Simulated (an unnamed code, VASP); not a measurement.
# BN: VASP beside the unnamed code

Wanted: the spread between two codes on one cell, functional and k mesh. The cell is taken from a series of runs on this material, whose earlier steps may have relaxed, scaled, displaced or heated it; both programs get it as it stands.

Main program and level: unnamed code; plane waves, with VASP 6.6.1 beside it; PBE.

**1. Starting point**

It takes space group P6_3/mmc (No. 194, hexagonal). The conventional cell has a = 2.512 Å, b = 2.512 Å, c = 8.495 Å, α = 90.00°, β = 90.00°, γ = 120.00°. B has 3 N at 1.45 Å nearest. Nearest to N lie 3 B at 1.45 Å. Farther neighbours and most contacts between anions are not listed.

**2. VASP: zone-centre phonons, PBE**

Second derivatives magnify differences that forces hide, and they need a tight electronic threshold.

Lines of VASP's logs that name or quote its potential files are left out.

Input file INCAR:

```
SYSTEM = BN
PREC = Accurate
ENCUT = 600
EDIFF = 1E-08
NELM = 120
ISMEAR = 0
SIGMA = 0.01
LREAL = .FALSE.
ALGO = Normal
GGA = PE
NBANDS = 14
LORBIT = 11
LWAVE = .FALSE.
LCHARG = .FALSE.
ISIF = 2
IBRION = 8
LEPSILON = .TRUE.
LASPH = .TRUE.
GGA_COMPAT = .FALSE.
EFERMI = MIDGAP
KPAR = 2
```

Input file POSCAR:

```
BN
1.0
    2.5121537751      0.0000000000      0.0000000000
   -1.2560768875      2.1755889874      0.0000000000
    0.0000000000      0.0000000000      8.4946721636
B N
2 2
Direct
    0.3333333333      0.6666666667      0.2500000000
    0.6666666667      0.3333333333      0.7500000000
    0.3333333333      0.6666666667      0.7500000000
    0.6666666667      0.3333333333      0.2500000000
```

Input file KPOINTS:

```
Automatic mesh
0
Gamma
12 12 4
0 0 0
```

PAW data sets: B and N (PBE family, release 64).

Run with:

```console
$ mpirun -np 2 vasp_std
```

Numbers of over 12 decimals in the logs are rounded to 6 here.

The log of the run:

```text
[banner, memory and clock lines left out]
running    2 mpi-ranks, on    1 nodes
 distrk:  each k-point on    1 cores,    2 groups
 distr:  one band on    1 cores,    1 groups

 POSCAR found type information on POSCAR B N
 POSCAR found :  2 types and       4 ions
 LDA part: xc-table for (Slater+PW92), standard interpolation
 POSCAR, INCAR and KPOINTS ok, starting setup
 FFT: planning ... GRIDC
 FFT: planning ... GRID_SOFT
 FFT: planning ... GRID
 WAVECAR not read
 entering main loop
       N       E                     dE             d eps       ncg     rms          rms(c)
DAV:   1     0.794175320711E+02    0.79418E+02   -0.83849E+03  1596   0.115E+03
DAV:   2    -0.329040768343E+02   -0.11232E+03   -0.10022E+03  2272   0.260E+02
DAV:   3    -0.388740084988E+02   -0.59699E+01   -0.59213E+01  2106   0.630E+01
DAV:   4    -0.389459403289E+02   -0.71932E-01   -0.71915E-01  1920   0.737E+00
DAV:   5    -0.389470396817E+02   -0.10994E-02   -0.10988E-02  2118   0.906E-01    0.112E+01
DAV:   6    -0.356445831276E+02    0.33025E+01   -0.68404E+00  1974   0.212E+01    0.500E+00
DAV:   7    -0.353225746481E+02    0.32201E+00   -0.59743E-01  1968   0.599E+00    0.313E+00
DAV:   8    -0.352158052800E+02    0.10677E+00   -0.35252E-01  1908   0.407E+00    0.534E-01
DAV:   9    -0.352117235424E+02    0.40817E-02   -0.21624E-02  1836   0.123E+00    0.203E-01
DAV:  10    -0.352137095021E+02   -0.19860E-02   -0.18533E-03  1680   0.369E-01    0.414E-02
DAV:  11    -0.352139485642E+02   -0.23906E-03   -0.20647E-04  1866   0.136E-01    0.306E-02
DAV:  12    -0.352139581640E+02   -0.95998E-05   -0.40688E-05  1794   0.527E-02    0.447E-03
DAV:  13    -0.352139587612E+02   -0.59717E-06   -0.23936E-06  2118   0.122E-02    0.147E-03
DAV:  14    -0.352139589456E+02   -0.18447E-06   -0.27022E-07  1728   0.451E-03    0.607E-04
DAV:  15    -0.352139589426E+02    0.30359E-08   -0.34576E-09  1662   0.637E-04
   1 F= -.35213959E+02 E0= -.35213959E+02  d E =0.000000E+00
 Linear response reoptimize wavefunctions to high precision
DAV:   1    -0.352139589389E+02    0.36671E-08   -0.30372E-09  1786   0.415E-04
DAV:   2    -0.352139589389E+02    0.27740E-10   -0.79095E-11  1044   0.981E-05
 Linear response G [H, r] |phi>, progress :
  Direction:   1
       N       E                     dE             d eps       ncg     rms
RMM:   1    -0.556281358859E+02   -0.55628E+02    0.63406E+01  3389   0.725E+01
RMM:   2    -0.573813468383E+02   -0.17532E+01   -0.29754E+00  2659   0.152E+01
RMM:   3    -0.574310275754E+02   -0.49681E-01   -0.42236E-02  2877   0.156E+00
RMM:   4    -0.574327825030E+02   -0.17549E-02   -0.81376E-04  3016   0.236E-01
RMM:   5    -0.574328337312E+02   -0.51228E-04   -0.21503E-05  3023   0.384E-02
RMM:   6    -0.574328364972E+02   -0.27661E-05   -0.40293E-06  3069   0.745E-03
RMM:   7    -0.574328359299E+02    0.56734E-06   -0.12586E-04  3057   0.249E-03
RMM:   8    -0.574328361160E+02   -0.18613E-06   -0.58310E-04  2564   0.151E-03
RMM:   9    -0.574328361502E+02   -0.34164E-07   -0.61260E-04  2266   0.137E-03
RMM:  10    -0.574328362225E+02   -0.72273E-07   -0.59954E-04  2060   0.134E-03
RMM:  11    -0.574328362243E+02   -0.18336E-08   -0.66952E-04  1977   0.134E-03
RMM:  12    -0.574328362457E+02   -0.21362E-07   -0.64838E-04  1855   0.134E-03
 Linear response G [H, r] |phi>, progress :
  Direction:   2
       N       E                     dE             d eps       ncg     rms
RMM:   1    -0.589592621764E+02   -0.58959E+02   -0.13250E+00  3220   0.689E+01
RMM:   2    -0.610476691592E+02   -0.20884E+01   -0.18419E+00  2687   0.124E+01
RMM:   3    -0.610762455619E+02   -0.28576E-01   -0.29954E-02  2857   0.122E+00
RMM:   4    -0.610769881468E+02   -0.74258E-03   -0.49336E-04  2991   0.179E-01
RMM:   5    -0.610770053160E+02   -0.17169E-04   -0.16690E-05  3019   0.268E-02
RMM:   6    -0.610770066995E+02   -0.13836E-05   -0.11609E-05  3053   0.528E-03
RMM:   7    -0.610770057226E+02    0.97699E-06   -0.14323E-04  3009   0.200E-03
RMM:   8    -0.610770062514E+02   -0.52886E-06   -0.20246E-03  2462   0.138E-03
RMM:   9    -0.610770062257E+02    0.25728E-07   -0.21038E-03  2110   0.131E-03
RMM:  10    -0.610770063889E+02   -0.16322E-06   -0.20378E-03  1956   0.129E-03
RMM:  11    -0.610770058520E+02    0.53694E-06   -0.19885E-03  1875   0.130E-03
 Linear response G [H, r] |phi>, progress :
  Direction:   3
       N       E                     dE             d eps       ncg     rms
RMM:   1    -0.558816105493E+02   -0.55882E+02    0.11191E+02  2985   0.803E+01
RMM:   2    -0.588722879467E+02   -0.29907E+01   -0.16297E+00  2684   0.108E+01
RMM:   3    -0.589001732220E+02   -0.27885E-01   -0.30708E-02  2789   0.112E+00
RMM:   4    -0.589008904822E+02   -0.71726E-03   -0.78947E-04  2889   0.181E-01
RMM:   5    -0.589009042638E+02   -0.13782E-04   -0.22819E-05  2910   0.269E-02
RMM:   6    -0.589009048415E+02   -0.57769E-06   -0.11863E-06  2817   0.519E-03
RMM:   7    -0.589009048585E+02   -0.16950E-07   -0.25489E-07  2585   0.122E-03
[...]
Direction:   1
       N       E                     dE             d eps       ncg     rms          rms(c)
RMM:   1    -0.380041809505E+00   -0.38004E+00   -0.16366E+00  6878   0.313E+00
RMM:   2    -0.390202503906E+00   -0.10161E-01   -0.42671E-03  6085   0.358E-01    0.851E-01
[...]
RMM:  10    -0.141825225091E+00    0.14376E-05   -0.40495E-09  2693   0.193E-04    0.407E-05
RMM:  11    -0.141825467988E+00   -0.24290E-06   -0.81942E-10  2194   0.940E-05    0.551E-06
 change of polarisation eV/A/(eV/A) component  3 :    -0.002    -0.003     0.248
 dielectric tensor                  component  3 :    -0.009    -0.010     1.966
 Linear response DOF=           4
 Linear response progress:
  Degree of freedom:   1/  4
       N       E                     dE             d eps       ncg     rms          rms(c)
RMM:   1    -0.526114472474E-01   -0.52611E-01   -0.46496E-02 14173   0.159E+00
RMM:   2    -0.418841663814E-01    0.10727E-01   -0.69998E-03 10354   0.397E-01    0.205E-01
RMM:   3    -0.408737211671E-01    0.10104E-02    0.28598E-03 10427   0.132E-01    0.113E-01
RMM:   4    -0.411493804394E-01   -0.27566E-03    0.31739E-03  9933   0.136E-01    0.127E-02
RMM:   5    -0.414966407663E-01   -0.34726E-03   -0.11895E-04 10989   0.205E-02    0.189E-03
RMM:   6    -0.414846099571E-01    0.12031E-04   -0.10282E-05 11257   0.247E-03    0.827E-04
RMM:   7    -0.414768986792E-01    0.77113E-05   -0.13843E-05 11041   0.146E-03    0.970E-05
RMM:   8    -0.414769580045E-01   -0.59325E-07    0.55446E-08 11543   0.192E-04    0.579E-05
RMM:   9    -0.414767853377E-01    0.17267E-06   -0.11942E-06 11013   0.996E-05    0.127E-05
RMM:  10    -0.414767916543E-01   -0.63166E-08   -0.58811E-07 11451   0.247E-05    0.303E-06
RMM:  11    -0.414767945350E-01   -0.28807E-08   -0.54858E-07 10787   0.104E-05    0.988E-07
RMM:  12    -0.414767800064E-01    0.14529E-07   -0.39183E-07 10167   0.523E-06    0.301E-07
RMM:  13    -0.414767858816E-01   -0.58752E-08   -0.40234E-07  6763   0.378E-06    0.118E-07
RMM:  14    -0.414767869452E-01   -0.10636E-08   -0.43411E-07  5785   0.371E-06    0.263E-08
 first order change of Fermi-energy   0.14815E-04
 force on displaced ion       1 direction 1 : -40.328   0.004   0.000
 Born effective charge ion    1 direction 1 :   2.712   0.000   0.000
 Linear response progress:
  Degree of freedom:   2/  4
       N       E                     dE             d eps       ncg     rms          rms(c)
RMM:   1    -0.493992093632E-01   -0.49399E-01    0.40230E-02  3866   0.128E+00
RMM:   2    -0.499272759328E-01   -0.52807E-03   -0.91009E-04  3189   0.211E-01    0.142E-01
RMM:   3    -0.496355598556E-01    0.29172E-03   -0.84353E-05  3333   0.557E-02    0.848E-02
RMM:   4    -0.494484405369E-01    0.18712E-03   -0.11080E-04  3124   0.627E-02    0.844E-03
RMM:   5    -0.493327848094E-01    0.11566E-03   -0.26099E-05  3121   0.212E-02    0.267E-03
RMM:   6    -0.493155984938E-01    0.17186E-04   -0.47806E-06  3262   0.719E-03    0.113E-03
RMM:   7    -0.493243290188E-01   -0.87305E-05   -0.12160E-06  3246   0.273E-03    0.448E-04
RMM:   8    -0.493280314502E-01   -0.37024E-05   -0.41160E-07  3359   0.120E-03    0.801E-05
RMM:   9    -0.493287298094E-01   -0.69836E-06   -0.59139E-08  3409   0.164E-04    0.357E-05
RMM:  10    -0.493288221870E-01   -0.92378E-07    0.27821E-08  3387   0.110E-04    0.921E-06
RMM:  11    -0.493288362008E-01   -0.14014E-07   -0.90756E-10  3699   0.200E-05    0.309E-06
RMM:  12    -0.493288369025E-01   -0.70172E-09   -0.34569E-09  3596   0.107E-05    0.706E-07
 first order change of Fermi-energy   0.15487E-04
 force on displaced ion       1 direction 3 :   0.000   0.000 -13.979
 Born effective charge ion    1 direction 3 :   0.000  -0.000   0.479
 Linear response progress:
  Degree of freedom:   3/  4
       N       E                     dE             d eps       ncg     rms          rms(c)
RMM:   1    -0.237130539252E+00   -0.23713E+00    0.18248E-01 12050   0.333E+00
RMM:   2    -0.232634666932E+00    0.44959E-02   -0.72215E-03 10169   0.588E-01    0.269E-01
RMM:   3    -0.233501412131E+00   -0.86675E-03   -0.11642E-03  9814   0.231E-01    0.144E-01
RMM:   4    -0.236002462296E+00   -0.25011E-02   -0.10010E-03  9186   0.212E-01    0.260E-02
RMM:   5    -0.236067848086E+00   -0.65386E-04   -0.22432E-04 11109   0.435E-02    0.166E-03
RMM:   6    -0.236044246590E+00    0.23601E-04   -0.71792E-06 11442   0.437E-03    0.103E-03
RMM:   7    -0.236034923950E+00    0.93226E-05   -0.84952E-08 11140   0.139E-03    0.271E-04
RMM:   8    -0.236039335281E+00   -0.44113E-05   -0.18153E-06 10596   0.435E-04    0.398E-05
RMM:   9    -0.236040028698E+00   -0.69342E-06    0.78293E-07 11426   0.149E-04    0.153E-05
RMM:  10    -0.236039731925E+00    0.29677E-06    0.90811E-07 11391   0.409E-05    0.345E-06
RMM:  11    -0.236039812022E+00   -0.80097E-07    0.71258E-07 11052   0.176E-05    0.134E-06
RMM:  12    -0.236039779190E+00    0.32832E-07    0.22686E-07 10029   0.141E-05    0.104E-07
RMM:  13    -0.236039774929E+00    0.42609E-08    0.38019E-07  7262   0.128E-05    0.566E-08
 first order change of Fermi-energy   0.19461E-03
 force on displaced ion       3 direction 1 : -40.328   0.001   0.000
 Born effective charge ion    3 direction 1 :  -2.713   0.001   0.000
 Linear response progress:
  Degree of freedom:   4/  4
       N       E                     dE             d eps       ncg     rms          rms(c)
RMM:   1    -0.271337572361E+00   -0.27134E+00    0.17125E-01  3503   0.299E+00
RMM:   2    -0.272466211734E+00   -0.11286E-02   -0.26697E-03  3022   0.357E-01    0.192E-01
RMM:   3    -0.272647499873E+00   -0.18129E-03   -0.16307E-03  3055   0.241E-01    0.863E-02
RMM:   4    -0.273640275337E+00   -0.99278E-03   -0.85879E-04  3125   0.165E-01    0.144E-02
RMM:   5    -0.273497471077E+00    0.14280E-03   -0.18176E-05  3229   0.324E-02    0.227E-03
RMM:   6    -0.273520871306E+00   -0.23400E-04   -0.89577E-07  3448   0.558E-03    0.741E-04
RMM:   7    -0.273511956230E+00    0.89151E-05   -0.10912E-07  3267   0.266E-03    0.216E-04
RMM:   8    -0.273512848520E+00   -0.89229E-06   -0.90527E-09  3428   0.683E-04    0.107E-04
RMM:   9    -0.273512397423E+00    0.45110E-06    0.20392E-08  3454   0.254E-04    0.241E-05
RMM:  10    -0.273512238279E+00    0.15914E-06    0.45513E-08  3605   0.581E-05    0.650E-06
RMM:  11    -0.273512341076E+00   -0.10280E-06    0.94068E-09  3409   0.285E-05    0.160E-06
RMM:  12    -0.273512318801E+00    0.22275E-07    0.36313E-09  3394   0.181E-05    0.419E-07
RMM:  13    -0.273512313003E+00    0.57979E-08   -0.79617E-09  2666   0.148E-05    0.131E-07
 first order change of Fermi-energy   0.30856E-04
 force on displaced ion       3 direction 3 :   0.000  -0.000 -13.981
 Born effective charge ion    3 direction 3 :   0.000   0.000  -0.478
 Born effective charges drift removed
 Linear response finished
```

[end of part 1 of 2]

[Lines on the potential files, build, host, timing and source positions are cut from VASP's logs without a mark.]

[Logs are printed without paths, hosts, clocks, repeated set-up lines and the standing remarks that a program may print on its own settings, such as how far it seeks lower states.]

[Hosts, paths, dates, database ids (printed as entryN), source tags and the programs' standing remarks are cut or masked in the printed files.]

[VASP runs that did not converge can be left out without a line of their own.]
